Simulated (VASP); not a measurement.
# Na7Cl8 (a cell with a defect) in VASP: a series of runs

Na7Cl8 (a cell with a defect) is run at these levels: PBE; tasks: single point.

Program: VASP 6.6.1. These are calculated values, not measurements. Logs are shortened: lines on timing, memory, paths and dates and some standing lists are left out, and cuts for length are marked.

### Step 1. The cell of the first run

The cell holds a defect, 15 atoms: a = 8.348 Å, b = 8.348 Å, c = 8.348 Å, α = 60.00°, β = 60.00°, γ = 60.00°.

### Step 2. Single point, PBE

INCAR reads:

```
  ALGO = Normal
  EDIFF = 1E-6
  ENCUT = 520
  GGA = PE
  ISIF = 2
  ISMEAR = -1
  LASPH = T
  LCHARG = T
  LELF = T
  LREAL = Auto
  LVHAR = T
  LWAVE = F
  NBANDS = 66
  NELM = 60
  PREC = Accurate
  SIGMA = 0.05
```

KPOINTS reads:

```
k-points
0
Gamma
  2 2 2
```

POSCAR reads:

```
Na7Cl8
1.0
    0.0000000000      5.9031470000      5.9031470000
    5.9031470000      0.0000000000      5.9031470000
    5.9031470000      5.9031470000      0.0000000000
Na Cl
7 8
Direct
    0.0389199185     -0.0955846094      0.0806773065
    0.1152266749      0.4894677364      0.0204297809
   -0.0469495339      0.5157164475      0.6057531686
    0.5150219027      0.0711739010     -0.0333974404
    0.4607118881     -0.0401734871      0.4972178399
    0.4977260434      0.5690608755     -0.0211497359
    0.5517565461      0.3934680942      0.4462873786
    0.3207357025      0.2274803592      0.2639693709
    0.1850623066      0.2428958655      0.8064427330
    0.2508746606      0.6170861068      0.3156875477
    0.2551689802      0.7590866363      0.7612210911
    0.7940849178      0.2522552801      0.1280503433
    0.6332977986      0.3576482171      0.7291958001
    0.7919419930      0.7386992057      0.2278022214
    0.6829577512      0.8676897255      0.7054881066
```

Potentials or basis: VASP PAW PBE potentials, release 64 (Na_pv, Cl).

On the command line:

```console
$ cat potpaw_PBE.64/Na_pv/POTCAR potpaw_PBE.64/Cl/POTCAR > POTCAR
$ mpirun -np 1 vasp_std > vasp.out
```

OUTCAR:

```text
EDIFF = 1E-6
   ENCUT = 520
   GGA = PE
   ISIF = 2
   ISMEAR = -1
   LASPH = T
   LREAL = Auto
   NELM = 60
   PREC = Accurate

 ion  position               nearest neighbor table
   1  0.039  0.904  0.081-  14 2.51  12 2.68  10 2.69
   2  0.115  0.489  0.020-  11 2.52   8 2.67
   3  0.953  0.516  0.606-   9 2.60  10 2.61
   4  0.515  0.071  0.967-  13 2.51
   5  0.461  0.960  0.497-   8 2.34  11 2.45
   6  0.498  0.569  0.979-  10 2.61
   7  0.552  0.393  0.446-  13 2.61  10 2.65
   8  0.321  0.227  0.264-   5 2.34   2 2.67
   9  0.185  0.243  0.806-   3 2.60
  10  0.251  0.617  0.316-   3 2.61   6 2.61   7 2.65   1 2.69
  11  0.255  0.759  0.761-   5 2.45   2 2.52
  12  0.794  0.252  0.128-   1 2.68
  13  0.633  0.358  0.729-   4 2.51   7 2.61
  14  0.792  0.739  0.228-   1 2.51
  15  0.683  0.868  0.705-

  LATTYP: Found a face centered cubic cell.
 ALAT       =    11.8062940000

  Lattice vectors:

 A1 = (   0.0000000000,   5.9031470000,   5.9031470000)
 A2 = (   5.9031470000,   0.0000000000,   5.9031470000)
 A3 = (   5.9031470000,   5.9031470000,   0.0000000000)

Analysis of symmetry for initial positions (statically):
=====================================================================
 Subroutine PRICEL returns:
 Original cell was already a primitive cell.

 Routine SETGRP: Setting up the symmetry group for a
 face centered cubic supercell.

 Subroutine GETGRP returns: Found  1 space group operations
 (whereof  1 operations were pure point group operations)
 out of a pool of 48 trial point group operations.

The static configuration has the point symmetry C_1 .

Analysis of symmetry for dynamics (positions and initial velocities):
=====================================================================
 Subroutine PRICEL returns:
 Original cell was already a primitive cell.

 Routine SETGRP: Setting up the symmetry group for a
 face centered cubic supercell.

 Subroutine GETGRP returns: Found  1 space group operations
 (whereof  1 operations were pure point group operations)
 out of a pool of 48 trial point group operations.

The dynamic configuration has the point symmetry C_1 .

 Subroutine INISYM returns: Found  1 space group operations
 (whereof  1 operations are pure point group operations),
 and found     1 'primitive' translations

----------------------------------------------------------------------------------------

                                     Primitive cell

  volume of cell :     411.4156

  direct lattice vectors                    reciprocal lattice vectors
     0.000000000  5.903147000  5.903147000    -0.084700584  0.084700584  0.084700584
     5.903147000  0.000000000  5.903147000     0.084700584 -0.084700584  0.084700584
     5.903147000  5.903147000  0.000000000     0.084700584  0.084700584 -0.084700584

  length of vectors
     8.348310548  8.348310548  8.348310548     0.146705715  0.146705715  0.146705715

  position of ions in fractional coordinates (direct lattice)
     0.038919918  0.904415391  0.080677307
     0.115226675  0.489467736  0.020429781
     0.953050466  0.515716447  0.605753169
     0.515021903  0.071173901  0.966602560
     0.460711888  0.959826513  0.497217840
     0.497726043  0.569060875  0.978850264
     0.551756546  0.393468094  0.446287379
     0.320735703  0.227480359  0.263969371
     0.185062307  0.242895866  0.806442733
     0.250874661  0.617086107  0.315687548
     0.255168980  0.759086636  0.761221091
     0.794084918  0.252255280  0.128050343
     0.633297799  0.357648217  0.729195800
     0.791941993  0.738699206  0.227802221
     0.682957751  0.867689726  0.705488107

  ion indices of the primitive-cell ions
   primitive index   ion index
                 1           1
                 2           2
                 3           3
                 4           4
                 5           5
                 6           6
                 7           7
                 8           8
                 9           9
                10          10
                11          11
                12          12
[... 48 lines left out ...]
   AEXX    =    0.0000 exact exchange contribution
   IVDW    =     0    specifies the selected vdW correction
   LEPSILON=     F    determine dielectric tensor
   LRPA    =     F    only Hartree local field effects (RPA)
 non-spin polarized calculation
  energy-cutoff  :      520.00
  volume of cell :      411.42
 maximum number of plane-waves:     11054
 NGX is ok and might be reduce to    64
   NGX = 31   NGY = 31   NGZ = 31

 number of electron     105.0000006 magnetization

 Free energy of the ion-electron system (eV)
  ---------------------------------------------------
  ext. energy  EPLUGINS =         0.00000000
  ---------------------------------------------------
  free energy    TOTEN  =       -46.06374763 eV

  energy without entropy =      -45.95011152  energy(sigma->0) =      -46.00692957

 E-fermi :  -1.4284     XC(G=0):  -7.2364

 val. band max:       -1.4426282226   @ k =   0.0000   0.0000   0.5000
 cond. band min:       3.0676472652   @ k =   0.0000   0.0000   0.0000
 fundamental gap:      4.5102754878
 Fermi energy:        -1.4284062075

 k-point     1 :       0.0000    0.0000    0.0000
  band No.  band energies     occupation
      1     -23.0912      2.00000
      2     -23.0620      2.00000
      3     -23.0472      2.00000
      4     -23.0385      2.00000
      5     -23.0148      2.00000
      6     -23.0053      2.00000
[... 56 lines left out ...]
     63       6.6658      0.00000
     64       7.1727      0.00000

 k-point     2 :       0.5000    0.0000    0.0000
  band No.  band energies     occupation
      1     -23.0912      2.00000
      2     -23.0619      2.00000
      3     -23.0471      2.00000
      4     -23.0384      2.00000
      5     -23.0147      2.00000
      6     -23.0053      2.00000
[... 458 lines left out ...]
     63       6.8891      0.00000
     64       7.1386      0.00000
 [bands above 64 left out]

------------------------ aborting loop because EDIFF is reached ----------------------------------------

  FORCE on cell =-STRESS in cart. coord.  units (eV):
  Direction    XX          YY          ZZ          XY          YZ          ZX
  --------------------------------------------------------------------------------------
  -------------------------------------------------------------------------------------
  Total        0.9995003      4.1682164      5.4695768     -1.0104486     -1.2877945     -0.4164318
  in kB        3.8923576     16.2322997     21.3001919     -3.9349935     -5.0150624     -1.6217118
  external PRESSURE =      13.8082831 kB  Pullay stress =       0.0000000 kB

 VOLUME and BASIS-vectors are now :
 -----------------------------------------------------------------------------
  energy-cutoff  :      520.00
  volume of cell :      411.42
      direct lattice vectors                 reciprocal lattice vectors
     0.000000000  5.903147000  5.903147000    -0.084700584  0.084700584  0.084700584
     5.903147000  0.000000000  5.903147000     0.084700584 -0.084700584  0.084700584
     5.903147000  5.903147000  0.000000000     0.084700584  0.084700584 -0.084700584

 POSITION                                       TOTAL-FORCE (eV/Angst)
 -----------------------------------------------------------------------------------
      5.81515      0.70600      5.56865         0.099219     -0.117375      0.505352
      3.01000      0.80080      3.56960         0.005508     -0.184529     -0.625553
      6.62020      9.20185      8.67035         0.049274     -0.459333     -0.204714
      6.12615      8.74625      3.46040        -0.278843      0.360523     -0.417262
      8.60115      5.65480      8.38565        -0.340268      1.135299      0.240918
      9.13755      8.71645      6.29740        -0.363537      0.095772      0.125695
      4.95720      5.89160      5.57980        -0.053331      0.099914      0.070949
      2.90110      3.45160      3.23620        -0.174658     -1.294372      0.208332
      6.19440      5.85300      2.52630         0.013538      0.566120      0.163284
      5.50630      3.34450      5.12370         0.349411     -0.076250      0.586638
      8.97460      5.99990      5.98730         0.373346     -0.069952     -0.424087
      2.24500      5.44350      6.17670         0.437930     -0.059385      0.020035
      6.41580      8.04300      5.84970        -0.014129      0.126401      0.598744
      5.70540      6.01970      9.03560        -0.053774     -0.245410     -0.628925
      9.28670      8.19620      9.15370        -0.049687      0.122576     -0.219407
 -----------------------------------------------------------------------------------
    total drift:                               -0.000250     -0.003406     -0.000932

  FREE ENERGIE OF THE ION-ELECTRON SYSTEM (eV)
  ---------------------------------------------------
  free  energy   TOTEN  =       -46.0637476279 eV

  energy  without entropy=      -45.9501115157  energy(sigma->0) =      -46.00692957
```

It took 6.5 min on 1 thread of Intel Xeon 6975P-C (Granite Rapids), shared host; peak memory 0.59 GiB.

Results:

| Item | Value |
| --- | --- |
| Free energy | -46.0637 eV |
| Pressure | 1.4 GPa |
| Largest force | 1.323 eV/Å |
| Band gap on the k mesh | zero (an odd number of electrons rules out a gap without spin polarisation) |

Forces on the atoms (eV/Å):
```
Na   0.099 -0.117  0.505
Na   0.006 -0.185 -0.626
Na   0.049 -0.459 -0.205
Na  -0.279  0.361 -0.417
Na  -0.340  1.135  0.241
Na  -0.364  0.096  0.126
Na  -0.053  0.100  0.071
Cl  -0.175 -1.294  0.208
Cl   0.014  0.566  0.163
Cl   0.349 -0.076  0.587
Cl   0.373 -0.070 -0.424
Cl   0.438 -0.059  0.020
Cl  -0.014  0.126  0.599
Cl  -0.054 -0.245 -0.629
Cl  -0.050  0.123 -0.219
```

Levels at points of the mesh, in eV from the Fermi level:
```tsv
k point	band 51	band 52	band 53	band 54	band 55	band 56
(0.00, 0.00, 0.00)	-0.16	-0.11	-0.02	4.50	6.78	6.86
(0.50, 0.00, 0.00)	-0.16	-0.12	-0.02	5.65	5.80	6.94
(0.00, 0.50, 0.00)	-0.17	-0.12	-0.03	5.71	5.87	6.89
(0.00, 0.00, 0.50)	-0.15	-0.12	-0.01	5.63	5.94	6.95
(0.50, 0.50, 0.50)	-0.22	-0.09	-0.05	5.66	6.02	7.00
(0.50, 0.50, 0.00)	-0.20	-0.07	-0.05	5.91	6.33	6.97
(0.00, 0.50, 0.50)	-0.17	-0.09	-0.03	5.98	6.18	6.98
(0.50, 0.00, 0.50)	-0.16	-0.13	-0.03	6.10	6.14	6.58
```

Caveat: the k points lie up to 0.46 Å⁻¹ apart, too coarse for converged energies and pressures of a metal; an odd number of electrons without spin polarisation forces a metal; a magnetic or distorted state may lie lower.

### Step 3. Single point, PBE

INCAR reads:

```
PREC = Accurate
ENCUT = 520
EDIFF = 1E-6
ISMEAR = -1
SIGMA = 0.05
LREAL = Auto
LASPH = True
NELM = 60
ALGO = Normal
ISIF = 2
LWAVE = False
LCHARG = False
GGA = PE
NBANDS = 66
```

KPOINTS reads:

```
regular mesh
0
Gamma
  2 2 2
```

POSCAR reads:

```
Na7Cl8
1.0
    0.0000000000      5.9031470000      5.9031470000
    5.9031470000      0.0000000000      5.9031470000
    5.9031470000      5.9031470000      0.0000000000
Na Cl
7 8
Direct
    0.0382931342     -0.0403767685      0.0699711527
   -0.0022615056      0.4761104543      0.0314154467
    0.0497700633      0.4967011663      0.5401017457
    0.4806673457     -0.0250459628     -0.0069030976
    0.4796678788     -0.0569272627      0.4500396145
    0.4757462418      0.5250081016      0.0097575073
    0.5265073020      0.3799583510      0.5016053302
    0.3005769634      0.2771318417      0.2277344610
    0.2859237624      0.2097779371      0.7710209487
    0.3309167127      0.7231989988      0.2733203154
    0.0752141188      0.8467517411      0.7864788053
    0.7624238394      0.2776993356      0.1591354577
    0.6705067653      0.4086803192      0.6905808038
    0.8060615804      0.6388965072      0.2949104944
    0.7369882539      0.7764756663      0.7345658172
```

Potentials or basis: VASP PAW PBE potentials, release 64 (Na_pv, Cl).

On the command line:

```console
$ cat potpaw_PBE.64/Na_pv/POTCAR potpaw_PBE.64/Cl/POTCAR > POTCAR
$ mpirun -np 1 vasp_std > vasp.out
```

Run time: 5.3 min. Hardware: 1 thread of Intel Xeon 6975P-C (Granite Rapids), shared host; peak memory 0.57 GiB.

Results (log left out):

```yaml
Free_energy: -46.1216 eV
Pressure: 0.4 GPa
Largest_force: 0.981 eV/Å
Band_gap_on_the_k_mesh: zero (an odd number of electrons rules out a gap without spin polarisation)
```

Forces on the atoms (eV/Å):
```
Na  -0.070 -0.180 -0.031
Na  -0.377 -0.078  0.253
Na   0.044 -0.252 -0.200
Na  -0.059  0.582  0.696
Na   0.127  0.328 -0.208
Na  -0.072 -0.040  0.587
Na  -0.455 -0.112  0.592
Cl  -0.121 -0.170 -0.587
Cl   0.296 -0.775 -0.523
Cl   0.088 -0.316 -0.735
Cl   0.092  0.559  0.098
Cl  -0.046  0.421 -0.188
Cl   0.085  0.339 -0.072
Cl   0.659 -0.167  0.496
Cl  -0.191 -0.139 -0.178
```

Stress tensor (GPa, compression positive):
```
-0.19  0.03 -0.15
 0.03  0.44 -0.01
-0.15 -0.01  0.90
```

Levels at points of the mesh, in eV from the Fermi level:
```csv
k point,band 49,band 50,band 51,band 52,band 53,band 54,band 55,band 56,band 57,band 58
"(0.00, 0.00, 0.00)",-0.55,-0.47,-0.37,-0.11,-0.01,3.97,6.28,6.31,6.36,6.58
"(0.50, 0.00, 0.00)",-0.65,-0.55,-0.36,-0.18,-0.04,5.07,5.47,6.31,6.80,6.96
"(0.00, 0.50, 0.00)",-0.64,-0.59,-0.46,-0.11,-0.03,5.14,5.45,6.48,6.64,6.94
"(0.00, 0.00, 0.50)",-0.54,-0.51,-0.46,-0.09,0.01,5.06,5.34,6.37,6.60,6.79
"(0.50, 0.50, 0.50)",-0.61,-0.51,-0.38,-0.16,-0.01,5.11,5.41,6.43,6.76,6.91
"(0.50, 0.50, 0.00)",-0.65,-0.56,-0.47,-0.15,0.00,5.40,5.65,6.43,6.55,6.76
"(0.00, 0.50, 0.50)",-0.58,-0.52,-0.37,-0.11,-0.01,5.44,5.64,6.40,6.46,6.64
"(0.50, 0.00, 0.50)",-0.67,-0.57,-0.47,-0.17,-0.03,5.55,5.60,6.44,6.56,6.71
```

Caveat: the k points lie up to 0.46 Å⁻¹ apart, too coarse for converged energies and pressures of a metal; an odd number of electrons without spin polarisation forces a metal; a magnetic or distorted state may lie lower.

### Step 4. Single point, PBE

INCAR reads:

```
PREC = Accurate ; ENCUT = 520
EDIFF = 1E-6 ; ISMEAR = -1
SIGMA = 0.05 ; LREAL = Auto
LASPH = True ; NELM = 100
ALGO = Normal ; ISIF = 2
LWAVE = False ; LCHARG = False
GGA = PE ; NBANDS = 66
```

KPOINTS is that of step 3.

POSCAR reads:

```
Na7Cl8
1.0
    0.0000000000      5.9031470000      5.9031470000
    5.9031470000      0.0000000000      5.9031470000
    5.9031470000      5.9031470000      0.0000000000
Na Cl
7 8
Direct
    0.0023970265      0.0070386186      0.0535731196
    0.0156018476      0.4660564950     -0.0170417576
    0.1042240690      0.4842078302      0.4197506855
    0.5797162090      0.0136622042     -0.0656175426
    0.3605534472     -0.0612893428      0.5431679069
    0.4898658292      0.5230853983      0.0229792685
    0.6034493127      0.5234919612      0.4474308365
    0.2566935907      0.2359588877      0.2043655698
    0.2674929152      0.1935323650      0.7212339452
    0.3098686175      0.7798213394      0.2247275902
    0.1191398419      0.8002680604      0.8361811081
    0.7382502926      0.2607083984      0.2532716871
    0.6681774992      0.2894642468      0.7995311653
    0.7606620672      0.7938985765      0.2731085640
    0.7786948216      0.6747163843      0.7496594613
```

On the command line:

```console
$ cat potpaw_PBE.64/Na_pv/POTCAR potpaw_PBE.64/Cl/POTCAR > POTCAR
$ mpirun -np 1 vasp_std > vasp.out
```

It took 5.1 min on 1 thread of Intel Xeon 6975P-C (Granite Rapids), shared host; peak memory 0.58 GiB.

It converged, with:

```
Free energy            : -46.1248 eV
Pressure               : 0.1 GPa
Largest force          : 1.602 eV/Å
Band gap on the k mesh : zero (an odd number of electrons rules out a gap without spin polarisation)
```

Forces in eV/Å, atoms in the order of the input:
```
Na   0.153  0.029  0.180
Na  -0.143 -0.077  0.067
Na   0.417  0.054 -0.119
Na  -0.570  0.114 -1.493
Na  -0.144 -0.234  0.961
Na  -0.191  0.032 -0.008
Na  -0.358 -0.063 -0.519
Cl   0.438  0.084  0.179
Cl   0.214 -0.074  0.188
Cl  -0.222  0.214 -0.324
Cl  -0.351  0.258 -0.672
Cl   0.285 -0.096  0.335
Cl   0.352 -0.349  1.465
Cl   0.029  0.079 -0.396
Cl   0.092  0.027  0.157
```

Stress tensor (GPa, compression positive):
```
 0.02 -0.09  0.21
-0.09 -1.42 -0.55
 0.21 -0.55  1.68
```

Levels at points of the mesh, in eV from the Fermi level:
| k point | band 49 | band 50 | band 51 | band 52 | band 53 | band 54 | band 55 | band 56 | band 57 | band 58 |
| --- | --- | --- | --- | --- | --- | --- | --- | --- | --- | --- |
| (0.00, 0.00, 0.00) | -0.20 | -0.16 | -0.13 | -0.09 | 0.00 | 4.50 | 6.52 | 6.88 | 6.99 | 7.21 |
| (0.50, 0.00, 0.00) | -0.26 | -0.19 | -0.14 | -0.13 | -0.06 | 5.64 | 5.94 | 6.87 | 7.41 | 7.53 |
| (0.00, 0.50, 0.00) | -0.28 | -0.21 | -0.18 | -0.08 | -0.04 | 5.56 | 6.04 | 6.87 | 7.28 | 7.37 |
| (0.00, 0.00, 0.50) | -0.26 | -0.20 | -0.15 | -0.09 | -0.02 | 5.61 | 5.87 | 6.91 | 7.10 | 7.57 |
| (0.50, 0.50, 0.50) | -0.27 | -0.15 | -0.12 | -0.09 | -0.04 | 5.65 | 5.91 | 6.76 | 7.38 | 7.48 |
| (0.50, 0.50, 0.00) | -0.25 | -0.22 | -0.16 | -0.12 | -0.10 | 5.96 | 6.09 | 6.98 | 7.12 | 7.46 |
| (0.00, 0.50, 0.50) | -0.29 | -0.20 | -0.13 | -0.10 | -0.08 | 5.92 | 6.26 | 7.15 | 7.18 | 7.31 |
| (0.50, 0.00, 0.50) | -0.29 | -0.23 | -0.13 | -0.09 | -0.05 | 5.94 | 6.12 | 6.87 | 7.11 | 7.21 |

Caveat: the k points lie up to 0.46 Å⁻¹ apart, too coarse for converged energies and pressures of a metal; an odd number of electrons without spin polarisation forces a metal; a magnetic or distorted state may lie lower.

### Step 5. Summary

```csv
cell,gap on the mesh (eV),pressure (GPa),largest force (eV/Å)
"as given, atomic positions A",none,1.4,1.32
"as given, atomic positions B",none,0.4,0.98
"as given, atomic positions C",none,0.1,1.60
```

Alike in all rows: task single point; level PBE; potentials or basis VASP PAW PBE potentials, release 64 (Na_pv, Cl); no spin polarisation; k mesh 2 × 2 × 2; cutoff (eV) 520; smearing fermi-dirac 0.05 eV.

Caveats: all runs use coarse meshes; an odd number of electrons without spin polarisation forces a metal; a magnetic or distorted state may lie lower.

Absolute energies hang on the potentials; compare differences alone.
